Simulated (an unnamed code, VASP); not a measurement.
## Cross-check of MoP between VASP and the unnamed code

One calculation is typed for both programs; each brings its own data sets. How far apart do they land? The structure shown comes from an earlier run, which isn't shown and may have moved the atoms alone.

Main program and level: unnamed code; plane waves, with VASP 6.6.1 beside it; PBEsol.

**1. The structure**

The structure is hexagonal, space group P-6m2 (No. 187). The conventional cell has a = 3.206 Å, b = 3.206 Å, c = 3.174 Å, α = 90.00°, β = 90.00°, γ = 120.00°. Nearest to Mo lie 6 P at 2.44 Å. P has 6 Mo at 2.44 Å nearest. Farther neighbours are not listed.

As a file:

```cif
data_structure
_symmetry_space_group_name_H-M 'P-6m2'
_symmetry_Int_Tables_number 187
_cell_length_a 3.2061
_cell_length_b 3.2061
_cell_length_c 3.1738
_cell_angle_alpha 90.000
_cell_angle_beta 90.000
_cell_angle_gamma 120.000
_cell_volume 28.25
loop_
_atom_site_label
_atom_site_type_symbol
_atom_site_symmetry_multiplicity
_atom_site_Wyckoff_symbol
_atom_site_fract_x
_atom_site_fract_y
_atom_site_fract_z
_atom_site_occupancy
Mo1 Mo 1 a 0.00000 0.00000 0.00000 1
P1 P 1 d 0.33333 0.66667 0.50000 1
```

**2. The unnamed code: elastic constants, PBEsol**

The unnamed code runs on its default PAW (the set named soft_2) files.

Elastic constants are differences of stresses under small strains, so they test the stress and the mesh.

Contents of input.yaml:

```yaml
crystal:
  lattice:
    - [3.2060836643, 0.0, 0.0]
    - [-1.6030418322, 2.7765499, 0.0]
    - [0.0, 0.0, 3.1738427313]
  atoms:
    - { symbol: Mo, position: [0.0, 0.0, 0.0] }
    - { symbol: P, position: [0.3333333333, 0.6666666667, 0.5] }
kpoints:
  mp_grid: { grid: [27, 27, 24] }
hamiltonian:
  xc: pbesol
scf:
  occupations: { method: methfessel_paxton, width: 0.25 }
output:
  forces: true
  stress: true
  eigenvalues: true
elastic:
  mode: relaxed_ion
  stencil: two_point
  amplitude: 0.01
```

Command:

```
$ dft run input.yaml --threads 4 --pin off --max-ram 16384MiB --backend cpu --events-out ev --progress --plain --runs-dir out
```

Numbers of over 12 decimals in the logs are rounded to 6 here.

Log:

```text
Engine: dft, aarch64-unknown-linux-gnu
Pseudopotentials: kind: paw
Pseudopotential: Mo, paw, valence charge 14, recommended cutoff 420 eV (normal), Mo.paw
Pseudopotential: P, paw, valence charge 5, recommended cutoff 420 eV (normal), P.paw
Functional definition: PBEsol
  exchange = pbesol_x
  correlation = pbesol_c
Crystal: 2 atoms, lattice volume = 28.253 Å³
Basis set: ecut = 420 eV, 551 PW (Γ), exchange–correlation on 48×48×48 points (8 copies of the dense FFT grid, shifted against one another)
Bands: 14, of which v1, the nominal top of the filled ones, is band 10 counted from 1 (9 counted from 0)
Symmetry: 12 space group operations
Space group: P-6m2 (ITA 187), of the structure as read, at distance tolerance 3.0e-5 Å
k-points: 975 of 17496 (time reversal used)
Non-local potential: Mo, projectors of the file, l = 0: 3, l = 1: 2, l = 2: 2, l = 3: 1
Non-local potential: P, projectors of the file, l = 0: 2, l = 1: 2, l = 2: 2
PAW form: soft (Blöchl's): semilocal exchange-correlation on the pseudo side does not see the compensation charge
PAW frozen core: Mo, regenerated for the run's functional, and the local potential with it (the file was generated under x = pbe(κ = 0.804, μ = 0.219515), c = pbe(β = 0.066725))
PAW frozen core: P, regenerated for the run's functional, and the local potential with it (the file was generated under x = pbe(κ = 0.804, μ = 0.219515), c = pbe(β = 0.066725))
PAW one-centre angular grid: Mo, 590 points (default); XC on 64 Gauss nodes
PAW one-centre angular grid: P, 110 points (default); XC on 64 Gauss nodes
Initial density: superposition of atomic densities (neutral atoms: chi_scale 0, normalization atom), corrected by the library's trained network
Initial wavefunctions: pseudopotential atomic-orbital guess
Functional: x = pbesol(κ = 0.804, μ = 0.123457), c = pbesol(β = 0.046)
SCF iter   1: F=—  HF=-5639.037656 eV  |F-HF|=—  |Δ(HF+E_count)|=         —  Δρ=7.48e-3  dr2=6.71e-3  ethr=1.77e-3  ⟨swp⟩=5.0  Hψ=77734  notcnv=0
preconditioner: auto → none  [metal: Δε(μ)=0.001 eV  Ē_g=8.948 eV  σ=0.250 eV  W_gap=0.00  n_scr=8 (ndim 8)  ℏωp=23.2 eV  f_vac=0.000  D(μ)=0.77/eV (n_scr^D=2)  sad-step TF]
SCF iter   2: F=—  HF=-5639.037367 eV  |F-HF|=—  |Δ(HF+E_count)|=   2.89e-4  S|Δr|=    0.00e0  Δρ=4.32e-3  dr2=2.43e-3  ethr=3.53e-5  ⟨swp⟩=1.1  Hψ=21506  notcnv=0
SCF iter   3: F=—  HF=-5639.037353 eV  |F-HF|=—  |Δ(HF+E_count)|=   1.38e-5  S|Δr|=    0.00e0  Δρ=2.26e-4  dr2=8.89e-6  ethr=1.28e-5  ⟨swp⟩=2.3  Hψ=19894  notcnv=0
SCF iter   4: F=—  HF=-5639.037352 eV  |F-HF|=—  |Δ(HF+E_count)|=   9.09e-7  S|Δr|=    0.00e0  Δρ=4.09e-5  dr2=3.38e-7  ethr=4.68e-8  ⟨swp⟩=2.3  Hψ=22142  notcnv=0
SCF iter   5: F=—  HF=-5639.037352 eV  |F-HF|=—  |Δ(HF+E_count)|=   1.85e-8  S|Δr|=    0.00e0  Δρ=6.39e-6  dr2=8.43e-9  ethr=1.78e-9  ⟨swp⟩=2.5  Hψ=22019  notcnv=0
SCF iter   6: F=—  HF=-5639.037352 eV  |F-HF|=—  |Δ(HF+E_count)|=   1.60e-9  S|Δr|=    0.00e0  Δρ=1.36e-6  dr2=2.91e-10  ethr=4.44e-11  ⟨swp⟩=2.9  Hψ=23216  notcnv=0
SCF iter   7: F=—  HF=-5639.037352 eV  |F-HF|=—  |Δ(HF+E_count)|=  1.36e-11  S|Δr|=    0.00e0  Δρ=2.14e-7  dr2=3.88e-12  ethr=1.53e-12  ⟨swp⟩=2.8  Hψ=21600  notcnv=0
SCF iter   8: F=-5639.037352 eV  HF=-5639.037352 eV  |F-HF|=9.09e-13  |Δ(HF+E_count)|=  1.82e-12  S|Δr|=    0.00e0  Δρ=1.94e-8  dr2=5.35e-14  ethr=1.00e-12  ⟨swp⟩=3.5  Hψ=56777  notcnv=0
SCF 1 converged in 8 iterations: F = -5639.037352 eV  dr2 = 5.35e-14
  greatest PAW one-centre occupation: 0.999 electrons in one spin orbital (limit 2), on the Mo atom at site 0 (counted from 0), in its partial waves of l = 0
Crystal: 2 atoms, lattice volume = 27.971 Å³
Symmetry: 4 space group operations
k-points: 2548 of 17496 (time reversal used)
Initial density: handed on by an earlier stage of this run
Initial wavefunctions: pseudopotential atomic-orbital guess (no wavefunctions were taken with the density)
iter 1 solved again at ethr=4.72e-4 eV; its pass at ethr=3.10e-3 eV (dr2=8.97e-2 eV) is discarded
SCF iter   1: F=—  HF=-5639.066948 eV  |F-HF|=—  |Δ(HF+E_count)|=         —  Δρ=1.90e-2  dr2=9.06e-2  ethr=4.72e-4  ⟨swp⟩=1.0  Hψ=257982  notcnv=0
preconditioner: auto → none  [metal: Δε(μ)=0.001 eV  Ē_g=9.062 eV  σ=0.250 eV  W_gap=0.00  n_scr=8 (ndim 8)  ℏωp=23.3 eV  f_vac=0.000  D(μ)=0.78/eV (n_scr^D=2)]
SCF iter   2: F=—  HF=-5639.034712 eV  |F-HF|=—  |Δ(HF+E_count)|=   3.22e-2  S|Δr|=    0.00e0  Δρ=3.92e-3  dr2=3.05e-3  ethr=4.72e-4  ⟨swp⟩=3.0  Hψ=59792  notcnv=0
SCF iter   3: F=—  HF=-5639.033821 eV  |F-HF|=—  |Δ(HF+E_count)|=   8.90e-4  S|Δr|=    0.00e0  Δρ=6.22e-4  dr2=4.16e-5  ethr=1.60e-5  ⟨swp⟩=2.0  Hψ=59884  notcnv=0
SCF iter   4: F=—  HF=-5639.033850 eV  |F-HF|=—  |Δ(HF+E_count)|=   2.81e-5  S|Δr|=    0.00e0  Δρ=1.27e-4  dr2=2.33e-6  ethr=2.19e-7  ⟨swp⟩=2.9  Hψ=53529  notcnv=0
[...]
SCF iter   9: F=-5639.035730 eV  HF=-5639.035730 eV  |F-HF|=9.09e-13  |Δ(HF+E_count)|=  1.82e-12  S|Δr|=    0.00e0  Δρ=7.90e-9  dr2=9.92e-15  ethr=1.00e-12  ⟨swp⟩=4.0  Hψ=196253  notcnv=0
SCF 16 converged in 9 iterations: F = -5639.035730 eV  dr2 = 9.92e-15
relax step   1: F+E_penalty+E_count = -5639.03572994 eV  Δ(F+E_penalty+E_count) = +0.000e0 eV  max|allowed force component| = 3.105e-3 eV/Å  Δτ_max = 0.0000 Å  (9 SCF iters, accepted)
[...]
relax step   2: F+E_penalty+E_count = -5639.03573027 eV  Δ(F+E_penalty+E_count) = -3.285e-7 eV  max|allowed force component| = 3.222e-4 eV/Å  Δτ_max = 0.0001 Å  (6 SCF iters, accepted)
[...]
relax step   3: F+E_penalty+E_count = -5639.03573027 eV  Δ(F+E_penalty+E_count) = -3.365e-9 eV  max|allowed force component| = 7.869e-5 eV/Å  Δτ_max = 0.0000 Å  (5 SCF iters, accepted)
[...]
relax step   4: F+E_penalty+E_count = -5639.03573027 eV  Δ(F+E_penalty+E_count) = -2.165e-10 eV  max|allowed force component| = 5.507e-8 eV/Å  Δτ_max = 0.0000 Å  (4 SCF iters, accepted)
iter 1 solved again at ethr=1.00e-12 eV; its pass at ethr=3.10e-3 eV (dr2=1.10e-12 eV) is discarded
SCF iter   1: F=—  HF=-5639.035731 eV  |F-HF|=—  |Δ(HF+E_count)|=         —  Δρ=1.19e-7  dr2=1.37e-12  ethr=1.00e-12  ⟨swp⟩=2.7  Hψ=391006  notcnv=0
SCF iter   2: F=—  HF=-5639.035730 eV  |F-HF|=—  |Δ(HF+E_count)|=   3.54e-7  S|Δr|=    0.00e0  Δρ=6.51e-8  dr2=4.75e-13  ethr=7.22e-15 (applied; sched 1.00e-12)  ⟨swp⟩=3.0  Hψ=142162  notcnv=0
SCF iter   3: F=—  HF=-5639.035730 eV  |F-HF|=—  |Δ(HF+E_count)|=  1.82e-12  S|Δr|=    0.00e0  Δρ=4.25e-8  dr2=1.79e-13  ethr=2.50e-15 (applied; sched 1.00e-12)  ⟨swp⟩=1.0  Hψ=63700  notcnv=0
SCF iter   4: F=-5639.035730 eV  HF=-5639.035730 eV  |F-HF|=2.73e-12  |Δ(HF+E_count)|=  2.73e-12  S|Δr|=    0.00e0  Δρ=2.41e-8  dr2=5.44e-14  ethr=1.00e-12  ⟨swp⟩=3.5  Hψ=165055  notcnv=0
SCF 20 converged in 4 iterations: F = -5639.035730 eV  dr2 = 5.44e-14
SCF converged after 8 iterations
Stability not checked: this state was not tested for a lower state beside it, because cold or Methfessel-Paxton smearing, or corrected tetrahedra, fill the levels in a way that the test cannot read (fill_not_monotonic; see scf.lower_state_search)
Free energy (F): -5639.037352 eV
Harris-Foulkes:  -5639.037352 eV  (|F-HF|=9.09e-13)
Internal energy: -5639.037621 eV  (E = F + TS)
E sigma→0 (E₀):  -5639.037419 eV
Entropy (-TS):   0.000268 eV (0.134 meV/atom)
Fermi energy:    17.468704 eV
--- Per-component energies (eV) ---
  E_band       = -58.401451
  E_kinetic    = 518.300632
  E_local      = -1015.603419  (includes V_loc(G=0)·N_el)
  E_nonlocal   = 178.507698
  E_hartree    = 353.333156
  E_xc         = -246.415571
  E_vxc        = -293.136616  (∫ρ·V_xc dr)
  E_paw        = -3698.271041  (= ΣΔE_a)
  E_vpaw       = -153.136098  (= ΣTr[D̂ρ^β])
  E_aug_tail   = 0.000045  (compensation charges beyond the density's cutoff)
  E_ewald      = -1729.144517
  E_core_change = 0.255395  (= ΣΔE_core)
  E_smearing   = 0.000268  (= −TS)
  E_closure    = -0.000000  (closes the sum)
  Σ components = -5639.037352   (vs F -5639.037352, Δ=0.00e0)
--- Forces (eV/Å), atoms counted from 1 ---
  atom   1  Mo     0.00000000    -0.00000000     0.00000000
  atom   2  P      0.00000000    -0.00000000     0.00000000
  max |Σ_I F_I| component: 2.59e-16 eV/Å
--- Stress (GPa, compression-positive) ---
       -0.010040       0.000000       0.000000
        0.000000      -0.010040       0.000000
        0.000000       0.000000      -0.026131
  P = ⅓ Tr σ = -0.0154 GPa (-0.154 kbar)
--- Band table (eV; the first three rows and the last of 975) ---
  k-point 0: bands = [... 6 lower, 14.1221, 14.1221, 16.8066, 17.7723, 17.7723, 21.7019, 21.7019, 23.0285]
  k-point 1: bands = [... 6 lower, 14.1357, 14.1357, 16.7864, 17.6918, 17.6918, 21.7718, 21.7718, 23.0522]
  k-point 2: bands = [... 6 lower, 14.1762, 14.1762, 16.7444, 17.4758, 17.4758, 21.9401, 21.9401, 23.1214]
  k-point 974: bands = [... 6 lower, 11.7139, 14.2387, 16.1128, 19.0581, 20.9184, 21.7661, 21.8185, 22.5111]
--- Elastic constants: 3 strain directions × 2 members + reference (group order 12) ---
  dense FFT box of the reference and of every strained cell: 24×24×24
  strains applied: 11, 33, 23; error gains: componentwise 1.00 (the most a stress slope's error grows in a printed constant), spectral 1.41 (1 for all six strains in a standard setting)
  C = ∂σ_k/∂η_j (tension-positive GPa; Voigt order 11 22 33 23 13 12):
       365.852    132.813    166.565      0.000      0.000     -0.000
       132.813    365.852    166.565      0.000      0.000     -0.000
       166.467    166.467    518.051      0.000      0.000     -0.000
         0.000      0.000      0.000    183.949      0.000      0.000
         0.000      0.000      0.000      0.000    183.949      0.000
        -0.000      0.000      0.000      0.000      0.000    116.519
  reference stress σ⁰ (GPa):      0.010      0.010      0.026     -0.000     -0.000     -0.000
  C* (energy form; C + prestress term) asymmetry max|C*_kj − C*_jk| = 8.264e-2 GPa — a small one proves nothing (zero by symmetry where the batch's group is 432, −43m or m−3m); a large one is finite-difference/SCF noise where every solve meets its electron count
  moduli (Voigt/Reuss/Hill, GPa): K = 242.38/233.54/237.96   G = 149.14/142.02/145.58   E = 362.77   ν = 0.246
  mechanically stable: yes (min eigenvalue of sym C = 116.52 GPa)
  strain η (Voigt 11):  stress-route row diagonal C_11 = 365.85 GPa, energy-path curvature d²(F+E_count+ΔE)/dδ²/Ω₀ = 365.76 GPa
         δ    σ_11 (GPa)             F (eV)   n_scf  n_hpsi   n_pw
    -1.000e-2      -3.7690       -5639.0340752       4  450973    563   relax 3 steps, max|allowed force component| 3.94e-5 eV/Å
     1.000e-2       3.5481       -5639.0341798       4  452815    580   relax 3 steps, max|allowed force component| 1.00e-5 eV/Å
  strain η (Voigt 33):  stress-route row diagonal C_33 = 518.05 GPa, energy-path curvature d²(F+E_count+ΔE)/dδ²/Ω₀ = 517.96 GPa
         δ    σ_33 (GPa)             F (eV)   n_scf  n_hpsi   n_pw
    -1.000e-2      -5.3058       -5639.0327430       8  257785    574   relax 0 steps, max|allowed force component| 5.55e-17 eV/Å
     1.000e-2       5.0552       -5639.0328281       6  204559    581   relax 0 steps, max|allowed force component| 3.70e-17 eV/Å
  strain η (Voigt 23):  stress-route row diagonal C_44 = 183.95 GPa, energy-path curvature d²(F+E_count+ΔE)/dδ²/Ω₀ = 183.98 GPa
         δ    σ_23 (GPa)             F (eV)   n_scf  n_hpsi   n_pw
    -1.000e-2      -1.8395       -5639.0357303       4  793634    578   relax 3 steps, max|allowed force component| 1.45e-5 eV/Å
     1.000e-2       1.8395       -5639.0357303       4  792707    578   relax 4 steps, max|allowed force component| 5.51e-8 eV/Å
```

Elapsed: 7.1 min, on 4 threads of Arm Neoverse V2, shared host; peak memory 2.3 GiB.

In the SCF lines HF is the Harris–Foulkes energy and dr2 the Hartree energy of the density residual, in eV; the loop may stop once dr2 is under the threshold and the program's other checks hold. Hψ counts applications of the Hamiltonian.

(Continued in part 2 of 2.)

[Lines on the potential files, build, host, timing and source positions are cut from VASP's logs without a mark.]

[Logs are printed without paths, hosts, clocks, repeated set-up lines and the standing remarks that a program may print on its own settings, such as how far it seeks lower states.]

[Hosts, paths, dates, database ids (printed as entryN), source tags and the programs' standing remarks are cut or masked in the printed files.]

[VASP runs that did not converge can be left out without a line of their own.]
